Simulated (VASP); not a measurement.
# Cu2SeS with TPSS + D2: from relaxation to properties

Wanted: the relaxed cell of Cu2SeS and its properties. The steps: rough relaxation of the start cell, full relaxation (TPSS + D2), density, ELF and potential (TPSS + D2), band structure (TPSS + D2), total and projected DOS (TPSS + D2) and band structure (TPSS + D2 + SOC). The cell is invented: it takes the structure of a Materials Project entry for CuS (space group 216 there), with some of its atoms replaced by other elements, volume scaled by an estimate. It may not be a known or stable phase. Left out of this account: 1 further run (core levels: core levels are not valid at this level).

Program: VASP 6.6.1. Level of theory: TPSS with D2, no spin polarisation; plane waves and PAW (Se, Cu, S). Results are calculated unless marked as measured.

Report form: the programs' logs are mostly left out.

### 1. Starting point

Before any relaxation, the start is as follows. The structure is trigonal, space group R3m (No. 160). Conventional cell: a = 3.687 Å, b = 3.687 Å, c = 18.062 Å, α = 90.00°, β = 90.00°, γ = 120.00°. Nearest to Se lie 4 Cu at 2.26 Å. Nearest to Cu lie 3 S at 2.26 Å and 1 Se at 2.26 Å. Nearest to Cu lie 3 Se at 2.26 Å and 1 S at 2.26 Å. S has 4 Cu at 2.26 Å nearest. It derives from CuS. it takes the structure of a Materials Project entry for CuS (space group 216 there), with some of its atoms replaced by other elements, volume scaled by an estimate. Farther neighbours and most contacts between anions are not listed.

### 2. Rough relaxation of the start cell

The start is only an estimate, so a cheap relaxation brings it near a minimum before any careful run. TPSS is an older meta-GGA. A dispersion term adds the long-range attraction that semilocal functionals lack. D2 adds a pairwise C6 term with fixed coefficients.

INCAR reads:

```
SYSTEM = Cu2SeS
PREC = Normal
ENCUT = 400
EDIFF = 1E-05
NELM = 60
ISMEAR = -1
SIGMA = 0.05
LREAL = .FALSE.
ALGO = Normal
METAGGA = TPSS
IVDW = 10
LASPH = .TRUE.
NBANDS = 23
LORBIT = 11
LWAVE = .FALSE.
LCHARG = .FALSE.
KPAR = 2
IBRION = 2
NSW = 40
ISIF = 3
EDIFFG = -0.04
```

POSCAR reads:

```
Cu2SeS
1.0
    1.8434200000      1.0642990000      6.0205850000
   -1.8434200000      1.0642990000      6.0205850000
    0.0000000000     -2.1285980000      6.0205850000
Se Cu S
1 2 1
Direct
    0.0000000000      0.0000000000      0.0000000000
    0.1250000000      0.1250000000      0.1250000000
    0.6250000000      0.6250000000      0.6250000000
    0.5000000000      0.5000000000      0.5000000000
```

KPOINTS reads:

```
Automatic mesh
0
Gamma
5 5 5
0 0 0
```

PAW data sets: Se, Cu and S (PBE family, release 64).

The run is started by

```
$ mpirun -np 2 vasp_std
```

It took 2.9 min on 2 MPI ranks of Intel Xeon 6975P-C (Granite Rapids), shared host; peak memory 0.38 GiB.

This run has no spin polarisation, although Cu can carry a moment. The k-mesh is coarse for a metal. This relaxation is a rough one on cheap settings, only to bring the start near its minimum. The PAW data sets were made with PBE, which is usual practice but a small mismatch for other functionals. The run keeps the 6 symmetry operations of its start, so it cannot find a distortion of lower symmetry.

The steps of the relaxation:

| step | energy less that of the first step (eV) | largest force (eV/Å) | pressure (GPa) | volume (Å³) |
| --- | --- | --- | --- | --- |
| 1 | 0.0000 | 0.9580 | 0.70 | 70.87 |
| 2 | -0.0692 | 0.5626 | -0.79 | 71.67 |
| 3 | -0.0959 | 0.3788 | -1.97 | 72.51 |
| 4 | -0.1181 | 0.2542 | 1.33 | 70.13 |
| 5 | -0.1190 | 0.2618 | 0.77 | 70.54 |
| 6 | -0.1243 | 0.0651 | 0.22 | 70.86 |
| 7 | -0.1244 | 0.0518 | -0.14 | 70.85 |
| 8 | -0.1244 | 0.0603 | -0.13 | 70.84 |
| 9 | -0.1243 | 0.0350 | 0.48 | 70.71 |
| 10 | -0.1245 | 0.0167 | -0.05 | 70.78 |

| conventional cell, symmetrised | before | after | change |
| --- | --- | --- | --- |
| a (Å) | 3.687 | 3.681 | -0.2 % |
| b (Å) | 3.687 | 3.681 | -0.2 % |
| c (Å) | 18.062 | 18.094 | +0.2 % |
| volume (Å³/atom) | 17.72 | 17.69 | -0.1 % |

The atoms that moved most (Å, as changes of fractional coordinates times the final cell):

| atom | dx | dy | dz | length |
| --- | --- | --- | --- | --- |
| Cu2 | 0.000 | 0.000 | 0.131 | 0.131 |
| Cu3 | 0.000 | 0.000 | -0.127 | 0.127 |
| S4 | 0.000 | 0.000 | -0.045 | 0.045 |
| Se1 | 0.000 | 0.000 | 0.042 | 0.042 |

Final coordinates:

```
Se Cu S
1.0
     1.84053    1.06263    6.03132
    -1.84053    1.06263    6.03132
     0.00000   -2.12526    6.03132
Se Cu S
1 2 1
Cartesian
  0.0000 0.0000 0.0415
  0.0000 0.0000 2.3923
  0.0000 0.0000 11.1815
  0.0000 0.0000 9.0021
```

This step gave:

| Item | Value |
| --- | --- |
| electrons | 34 |
| bands | 23 |
| irreducible k-points | 19 |
| symmetry operations | 6 |
| free energy (TOTEN) | -45.85 eV |
| energy at zero smearing | -45.85 eV |
| Fermi energy | 4.554 eV |
| pressure | -0.04766 GPa |
| metallic | yes |
| SCF cycles over all ionic steps | 79 |

It ends with a largest force of 0.017 eV/Å and a pressure of -0.05 GPa.

### 3. Full relaxation (TPSS + D2)

Properties are meant for the cell that this level of theory prefers, so cell and atoms are relaxed first (ISIF = 3) until forces and stress are small; EDIFFG sets the threshold.

INCAR reads:

```
SYSTEM = Cu2SeS
PREC = Accurate
ENCUT = 400
EDIFF = 1E-06
NELM = 100
ISMEAR = -1
SIGMA = 0.05
LREAL = .FALSE.
ALGO = Normal
METAGGA = TPSS
IVDW = 10
LASPH = .TRUE.
NBANDS = 23
LORBIT = 11
LWAVE = .FALSE.
LCHARG = .FALSE.
KPAR = 2
IBRION = 2
NSW = 60
ISIF = 3
EDIFFG = -0.01
```

POSCAR reads:

```
Cu2SeS
1.0
    1.8405270519      1.0626287558      6.0313240272
   -1.8405270519      1.0626287558      6.0313240272
    0.0000000000     -2.1252575116      6.0313240272
Se Cu S
1 2 1
Direct
    0.0022941103      0.0022941103      0.0022941103
    0.1322145326      0.1322145326      0.1322145326
    0.6179704146      0.6179704146      0.6179704146
    0.4975209425      0.4975209425      0.4975209425
```

KPOINTS reads:

```
Automatic mesh
0
Gamma
7 7 7
0 0 0
```

The run is started by

```
$ mpirun -np 2 vasp_std
```

The job ended after 21 min (2 MPI ranks; peak memory 0.57 GiB).

Relaxation path:

| step | energy less that of the first step (eV) | largest force (eV/Å) | pressure (GPa) | volume (Å³) |
| --- | --- | --- | --- | --- |
| 1 | 0.0000 | 0.0454 | 0.15 | 70.78 |
| 2 | -0.0002 | 0.0193 | -0.12 | 70.94 |
| 3 | -0.0002 | 0.0164 | -0.21 | 70.97 |
| 4 | -0.0004 | 0.0093 | -0.16 | 70.96 |
| 5 | -0.0007 | 0.0250 | -0.23 | 70.94 |
| 6 | -0.0007 | 0.0917 | -0.06 | 70.89 |
| 7 | -0.0008 | 0.0634 | -0.16 | 70.91 |
| 8 | -0.0011 | 0.0306 | 0.03 | 70.80 |
| 9 | -0.0012 | 0.0257 | 0.13 | 70.76 |
| 10 | -0.0013 | 0.0281 | 0.01 | 70.82 |
| 11 | -0.0013 | 0.0293 | -0.09 | 70.84 |
| 12 | -0.0014 | 0.0230 | -0.03 | 70.83 |
| 13 | -0.0014 | 0.0166 | 0.01 | 70.82 |
| 14 | -0.0014 | 0.0054 | -0.01 | 70.83 |

| conventional cell, symmetrised | before | after | change |
| --- | --- | --- | --- |
| a (Å) | 3.681 | 3.663 | -0.5 % |
| b (Å) | 3.681 | 3.663 | -0.5 % |
| c (Å) | 18.094 | 18.285 | +1.1 % |
| volume (Å³/atom) | 17.69 | 17.71 | +0.1 % |

The atoms that moved most (Å, as changes of fractional coordinates times the final cell):

| atom | dx | dy | dz | length |
| --- | --- | --- | --- | --- |
| Cu2 | 0.000 | 0.000 | -0.016 | 0.016 |
| S4 | 0.000 | 0.000 | 0.015 | 0.015 |
| Se1 | 0.000 | 0.000 | 0.013 | 0.013 |
| Cu3 | 0.000 | 0.000 | -0.012 | 0.012 |

The relaxed structure:

```xyz
4
Lattice="1.8315 1.0574 6.0951 -1.8315 1.0574 6.0951 0.0000 -2.1149 6.0951" Properties=species:S:1:pos:R:3 pbc="T T T"
Se    0.0000    0.0000    0.0551
Cu    0.0000    0.0000    2.4012
Cu    0.0000    0.0000   11.2878
S     0.0000    0.0000    9.1127
```

Numbers from this step:

```
irreducible k-points            : 44
free energy (TOTEN)             : -45.81 eV
energy at zero smearing         : -45.80 eV
Fermi energy                    : 4.560 eV
pressure                        : -0.01053 GPa
SCF cycles over all ionic steps : 107
```

It ends with a largest force of 0.005 eV/Å and a pressure of -0.01 GPa.

### 4. Density, ELF and potential (TPSS + D2)

The relaxed cell gets a fresh self-consistent run, on a basis set for its own volume, to fix the density and to check the remaining stress.

INCAR, as its differences from that of step 3:

```diff
@@ -15,7 +15,5 @@
 LWAVE = .FALSE.
-LCHARG = .FALSE.
-KPAR = 2
-IBRION = 2
-NSW = 60
-ISIF = 3
-EDIFFG = -0.01
+LCHARG = .TRUE.
+ISIF = 2
+LELF = .TRUE.
+LVHAR = .TRUE.
```

POSCAR reads:

```
Cu2SeS
1.0
    1.8315261893      1.0574321058      6.0951431611
   -1.8315261893      1.0574321058      6.0951431611
    0.0000000000     -2.1148642116      6.0951431611
Se Cu S
1 2 1
Direct
    0.0030123159      0.0030123159      0.0030123159
    0.1313189986      0.1313189986      0.1313189986
    0.6173115375      0.6173115375      0.6173115375
    0.4983571479      0.4983571479      0.4983571479
```

KPOINTS is that of step 3.

The run is started by

```
$ mpirun -np 2 vasp_std
```

Run time: 3.2 min. Hardware: 2 MPI ranks; peak memory 0.42 GiB.

Numbers from this step:

| Item | Value |
| --- | --- |
| SCF cycles | 17 |
| bands | 24 |
| pressure | 0.02764 GPa |

Valence electrons inside each PAW sphere by angular momentum. Sphere charges, by row:

| atom | s (e) | p (e) | d (e) | tot (e) |
| --- | --- | --- | --- | --- |
| Se1 | 1.449 | 2.356 | 0.065 | 3.87 |
| Cu2 | 0.427 | 0.47 | 9.168 | 10.06 |
| Cu3 | 0.438 | 0.458 | 9.167 | 10.06 |
| S4 | 1.32 | 2.399 | 0 | 3.718 |

Electrostatic potential energy in the ac plane of the conventional cell at fractional y = 0.000, with atoms of Se and Cu and S within 0.2 Å of it. With pseudopotentials it is smooth inside the atoms' cores, unlike the true potential.

Values in eV, 24 rows by 14 columns, each cell a mean:
```
-37 -38 -29 -11  -2   0   1   1   1   0  -4 -17 -34 -38
 -1   0   1   2   2   1   1   0   1   1   2   2   1   0
  5   5   4   4   4   3   3   2   3   3   4   4   5   5
  5   5   4   3   2   0  -1  -2  -1   1   3   4   4   5
  5   4   4   3   1  -1  -3  -3  -2   0   2   3   4   5
  5   5   4   4   3   2   1   1   1   2   3   4   4   5
  5   5   4   4   4   3   2   2   2   3   4   4   4   4
 -1   0   1   2   1  -1  -2  -2  -2   0   1   2   1   0
-40 -35 -23  -9  -1   0  -1  -1  -1   0  -3 -14 -28 -37
-44 -40 -27 -11   0   2   3   3   3   2  -2 -16 -33 -42
-13 -10  -3   1   3   4   4   4   4   4   2   0  -6 -11
-48 -46 -35 -11  -1   2   3   3   3   1  -3 -18 -41 -47
-45 -41 -29  -8  -1   0   0   0   0   0  -3 -14 -35 -43
 -1   0   2   2   3   2   2   1   2   2   3   2   1   0
  5   5   4   4   4   3   2   2   2   3   4   4   5   5
  5   4   4   3   1  -1  -2  -3  -2   0   2   3   4   5
  5   4   4   3   1  -2  -3  -4  -3  -1   1   3   4   4
  5   4   4   3   2   1   0   0   0   1   3   4   4   5
  4   4   4   4   4   3   3   3   3   3   4   4   4   4
-11  -8  -3   1   2   1   0  -1   0   1   1   0  -5  -9
-47 -43 -30 -13  -1   0   0   0   0   0  -4 -20 -36 -45
-32 -28 -17  -5   1   3   4   4   4   2   0  -9 -22 -30
-16 -12  -5   0   2   4   4   5   4   3   1  -2  -8 -14
-31 -41 -42 -18  -2   2   3   3   3   1  -6 -28 -45 -37
```
Columns run along a (3.7 Å; values clipped at the 3rd and 97th percentile), rows up along c (18.3 Å), edges of the conventional cell, whose origin can differ from the input's. Atoms in or near the plane, at fractional coordinates: Se at (0.00, 0.00), Cu at (0.00, 0.13), Cu at (0.00, 0.62), S at (0.00, 0.50).

ELF in the ac plane of the conventional cell at fractional y = 0.000, with atoms of Se and Cu and S within 0.2 Å of it. It is the smooth field of the valence electrons, not physical close to the nuclei.

Values, 24 rows by 14 columns, each cell a mean:
```
0.70 0.76 0.81 0.76 0.59 0.32 0.20 0.17 0.22 0.42 0.67 0.79 0.80 0.73
0.52 0.50 0.43 0.34 0.24 0.18 0.17 0.17 0.17 0.19 0.27 0.37 0.47 0.51
0.05 0.05 0.06 0.10 0.17 0.26 0.31 0.32 0.29 0.22 0.14 0.08 0.05 0.05
0.02 0.04 0.10 0.24 0.41 0.56 0.63 0.65 0.61 0.51 0.35 0.18 0.07 0.03
0.03 0.05 0.12 0.25 0.37 0.42 0.43 0.44 0.43 0.40 0.33 0.20 0.09 0.04
0.02 0.03 0.06 0.12 0.17 0.19 0.20 0.20 0.20 0.19 0.15 0.10 0.05 0.03
0.05 0.05 0.08 0.14 0.23 0.31 0.36 0.38 0.35 0.28 0.19 0.11 0.06 0.05
0.16 0.17 0.20 0.32 0.51 0.65 0.70 0.71 0.69 0.61 0.44 0.27 0.18 0.16
0.06 0.08 0.15 0.22 0.35 0.55 0.64 0.66 0.62 0.48 0.29 0.20 0.12 0.07
0.04 0.06 0.13 0.18 0.18 0.22 0.23 0.24 0.23 0.20 0.18 0.17 0.10 0.05
0.54 0.53 0.49 0.41 0.29 0.14 0.07 0.05 0.09 0.20 0.34 0.45 0.51 0.53
0.56 0.67 0.79 0.78 0.63 0.34 0.17 0.13 0.20 0.45 0.70 0.80 0.76 0.62
0.60 0.72 0.82 0.78 0.56 0.27 0.18 0.16 0.19 0.37 0.66 0.81 0.79 0.67
0.54 0.52 0.45 0.34 0.23 0.17 0.17 0.17 0.17 0.18 0.26 0.38 0.48 0.53
0.05 0.05 0.06 0.11 0.21 0.33 0.40 0.42 0.38 0.29 0.17 0.09 0.05 0.05
0.03 0.05 0.13 0.31 0.51 0.66 0.73 0.74 0.71 0.61 0.44 0.24 0.09 0.04
0.04 0.07 0.15 0.28 0.41 0.47 0.50 0.50 0.49 0.46 0.37 0.23 0.11 0.06
0.03 0.05 0.08 0.14 0.18 0.20 0.20 0.20 0.20 0.19 0.17 0.12 0.06 0.04
0.07 0.07 0.08 0.12 0.18 0.25 0.28 0.29 0.27 0.22 0.15 0.10 0.08 0.07
0.15 0.16 0.17 0.23 0.39 0.56 0.63 0.64 0.61 0.51 0.33 0.20 0.17 0.15
0.01 0.03 0.11 0.20 0.29 0.52 0.62 0.65 0.60 0.43 0.24 0.18 0.07 0.02
0.11 0.13 0.17 0.19 0.18 0.20 0.22 0.23 0.21 0.19 0.18 0.19 0.15 0.12
0.68 0.67 0.63 0.54 0.37 0.18 0.07 0.05 0.09 0.25 0.44 0.58 0.65 0.67
0.61 0.71 0.81 0.81 0.71 0.43 0.20 0.15 0.26 0.55 0.76 0.82 0.78 0.67
```
Columns run along a (3.7 Å), rows up along c (18.3 Å), edges of the conventional cell, whose origin can differ from the input's. Atoms in or near the plane, at fractional coordinates: Se at (0.00, 0.00), Cu at (0.00, 0.13), Cu at (0.00, 0.62), S at (0.00, 0.50).

Valence density in the ac plane of the conventional cell at fractional y = 0.000, with atoms of Se and Cu and S within 0.2 Å of it. It is the smooth field of the valence electrons, not physical close to the nuclei.

Values in e/Å³, 24 rows by 14 columns, each cell a mean:
```
 1  1  1  1  0  0  0  0  0  0  0  1  1  1
 0  0  0  0  0  0  0  0  0  0  0  0  0  0
 0  0  0  0  0  0  0  0  0  0  0  0  0  0
 0  0  0  0  0  0  0  0  0  0  0  0  0  0
 0  0  0  0  0  0  1  1  0  0  0  0  0  0
 0  0  0  0  0  0  0  0  0  0  0  0  0  0
 0  0  0  0  0  0  0  0  0  0  0  0  0  0
 0  0  0  0  0  0  0  0  0  0  0  0  0  0
 8  5  2  1  0  0  0  0  0  0  0  1  3  6
10  7  2  1  0  0  0  0  0  0  0  1  4  8
 1  1  0  0  0  0  0  0  0  0  0  0  1  1
 1  1  1  1  0  0  0  0  0  0  0  1  1  1
 1  1  1  1  0  0  0  0  0  0  0  1  1  1
 0  0  0  0  0  0  0  0  0  0  0  0  0  0
 0  0  0  0  0  0  0  0  0  0  0  0  0  0
 0  0  0  0  0  0  0  0  0  0  0  0  0  0
 0  0  0  0  0  0  0  1  0  0  0  0  0  0
 0  0  0  0  0  0  0  0  0  0  0  0  0  0
 0  0  0  0  0  0  0  0  0  0  0  0  0  0
 1  1  0  0  0  0  0  0  0  0  0  0  0  1
12  8  3  1  0  0  0  0  0  0  0  1  5 10
 5  3  1  0  0  0  0  0  0  0  0  0  2  4
 1  1  0  0  0  0  0  0  0  0  0  0  1  1
 0  1  1  1  0  0  0  0  0  0  0  1  1  0
```
Columns run along a (3.7 Å), rows up along c (18.3 Å), edges of the conventional cell, whose origin can differ from the input's. Atoms in or near the plane, at fractional coordinates: Se at (0.00, 0.00), Cu at (0.00, 0.13), Cu at (0.00, 0.62), S at (0.00, 0.50).

In this run the pressure is 0.03 GPa, small enough to go on.

### 5. Band structure (TPSS + D2)

The mesh alone shows little of the dispersion and can miss band extrema, so KPOINTS_OPT adds a path through the symmetry points after the self-consistent cycle.

INCAR, as its differences from that of step 4:

```diff
@@ -12,8 +12,6 @@
 LASPH = .TRUE.
-NBANDS = 23
+NBANDS = 31
 LORBIT = 11
 LWAVE = .FALSE.
-LCHARG = .TRUE.
-ISIF = 2
-LELF = .TRUE.
-LVHAR = .TRUE.
+LCHARG = .FALSE.
+KPAR = 2
```

POSCAR is that of step 4.

KPOINTS is that of step 4.

KPOINTS_OPT reads:

```
Line mode
16
Line-mode
Reciprocal
  0.00000000   0.00000000   0.00000000 GAMMA
  0.50000000   0.00000000   0.00000000 L

  0.50000000   0.00000000   0.00000000 L
  0.50000000   0.18673198  -0.18673198 B1

  0.81326802   0.50000000   0.18673198 B
  0.50000000   0.50000000   0.50000000 Z

  0.50000000   0.50000000   0.50000000 Z
  0.00000000   0.00000000   0.00000000 GAMMA

  0.00000000   0.00000000   0.00000000 GAMMA
  0.34336599   0.00000000  -0.34336599 X

  0.65663401   0.34336599   0.00000000 Q
  0.50000000   0.50000000   0.00000000 F

  0.50000000   0.50000000   0.00000000 F
  0.65663401   0.65663401   0.18673198 P1

  0.65663401   0.65663401   0.18673198 P1
  0.50000000   0.50000000   0.50000000 Z

  0.50000000   0.00000000   0.00000000 L
  0.81326802   0.34336599   0.34336599 P
```

The run is started by

```
$ mpirun -np 2 vasp_std
```

Elapsed: 8.3 min, on 2 MPI ranks; peak memory 0.65 GiB.

Spin-orbit coupling is off here; it would split degenerate levels.

Numbers from this step:

* SCF cycles: 16
* bands: 31
* pressure: 0.05609 GPa

The electronic bands at the labelled points (eV, zero at the Fermi level; # counts the bands kept):

| point | #12 | #13 | #14 | #15 | #16 | #17 | #18 | #19 |
| --- | --- | --- | --- | --- | --- | --- | --- | --- |
| Γ | 0.18 | 0.18 | 1.22 | 1.39 | 1.39 | 3.44 | 4.77 | 7.19 |
| 0.47 of the way | -1.48 | -0.60 | -0.36 | 0.46 | 0.54 | 5.16 | 5.71 | 6.45 |
| L | -2.32 | -1.41 | -1.20 | -0.95 | -0.53 | 5.11 | 5.25 | 6.75 |
| 0.47 of the way | -2.17 | -1.84 | -1.74 | -1.00 | -0.69 | 6.13 | 6.45 | 7.01 |
| B1 | -2.34 | -1.82 | -1.63 | -0.98 | -0.66 | 5.09 | 5.45 | 7.39 |
| jump to B | -2.34 | -1.82 | -1.63 | -0.98 | -0.66 | 5.09 | 5.45 | 7.39 |
| 0.47 of the way | -1.63 | -1.20 | -0.81 | -0.33 | -0.09 | 5.34 | 5.80 | 6.65 |
| Z | -1.09 | 0.66 | 0.66 | 0.85 | 0.85 | 4.68 | 5.04 | 7.49 |
| 0.53 of the way | 0.28 | 0.32 | 0.32 | 1.22 | 1.22 | 4.19 | 4.83 | 7.15 |
| Γ | 0.18 | 0.18 | 1.22 | 1.39 | 1.39 | 3.44 | 4.77 | 7.19 |
| 0.53 of the way | -1.92 | -1.26 | -1.07 | -0.65 | 0.67 | 5.87 | 6.42 | 7.18 |
| X | -2.26 | -1.98 | -1.60 | -0.99 | -0.67 | 4.95 | 6.24 | 6.72 |
| jump to Q | -2.26 | -1.98 | -1.60 | -0.99 | -0.67 | 4.95 | 6.24 | 6.72 |
| 0.47 of the way | -2.45 | -1.82 | -1.39 | -0.65 | -0.19 | 4.32 | 5.49 | 6.20 |
| F | -2.38 | -1.65 | -1.62 | 0.11 | 0.18 | 3.86 | 4.49 | 5.07 |
| 0.47 of the way | -2.35 | -1.64 | -1.58 | 0.01 | 0.16 | 3.91 | 4.60 | 5.11 |
| P1 | -2.25 | -1.60 | -1.47 | -0.30 | 0.06 | 4.08 | 4.96 | 5.25 |
| 0.47 of the way | -1.41 | -0.96 | -0.57 | -0.50 | 0.55 | 4.93 | 5.90 | 6.05 |
| Z | -1.09 | 0.66 | 0.66 | 0.85 | 0.85 | 4.68 | 5.04 | 7.49 |
| jump to L | -2.32 | -1.41 | -1.20 | -0.95 | -0.53 | 5.11 | 5.25 | 6.75 |
| 0.47 of the way | -2.29 | -1.54 | -1.17 | -0.88 | -0.29 | 4.69 | 5.47 | 6.01 |
| P | -2.25 | -1.60 | -1.47 | -0.30 | 0.06 | 4.08 | 4.96 | 5.25 |

Of the projections kept (Se, Cu, S), the largest for each band there; the rest of the weight can lie on other orbitals:

| point | #12 | #13 | #14 | #15 | #16 | #17 | #18 | #19 |
| --- | --- | --- | --- | --- | --- | --- | --- | --- |
| Γ | Cu 0.53 | Cu 0.53 | Cu 0.49 | Cu 0.46 | Cu 0.46 | Cu 0.41 | Cu 0.62 | Cu 0.77 |
| L | Cu 0.94 | Cu 0.79 | Cu 0.81 | Cu 0.67 | Cu 0.56 | Cu 0.81 | Cu 0.58 | Cu 0.45 |
| B1 | Cu 0.97 | Cu 0.88 | Cu 0.84 | Cu 0.68 | Cu 0.65 | Cu 0.66 | Cu 0.70 | Cu 0.46 |
| B | Cu 0.97 | Cu 0.88 | Cu 0.84 | Cu 0.68 | Cu 0.65 | Cu 0.66 | Cu 0.70 | Cu 0.46 |
| Z | Cu 0.82 | Cu 0.57 | Cu 0.57 | Se 0.56 | Se 0.56 | Cu 0.60 | Se 0.46 | S 0.40 |
| Γ | Cu 0.53 | Cu 0.53 | Cu 0.49 | Cu 0.46 | Cu 0.46 | Cu 0.41 | Cu 0.62 | Cu 0.77 |

There is no gap at this level.

(Part 1 of 2 ends here.)

[Lines on the potential files, build, host, timing and source positions are cut from VASP's logs without a mark.]

[Logs are printed without paths, hosts, clocks, repeated set-up lines and the standing remarks that a program may print on its own settings, such as how far it seeks lower states.]

[Hosts, paths, dates, database ids (printed as entryN), source tags and the programs' standing remarks are cut or masked in the printed files.]

[A measured line is paired with the nearest computed mode of its activity, which favours agreement.]

[In band tables of VASP the shares of atoms and orbitals are scaled to a sum of 1 inside the atoms' spheres.]
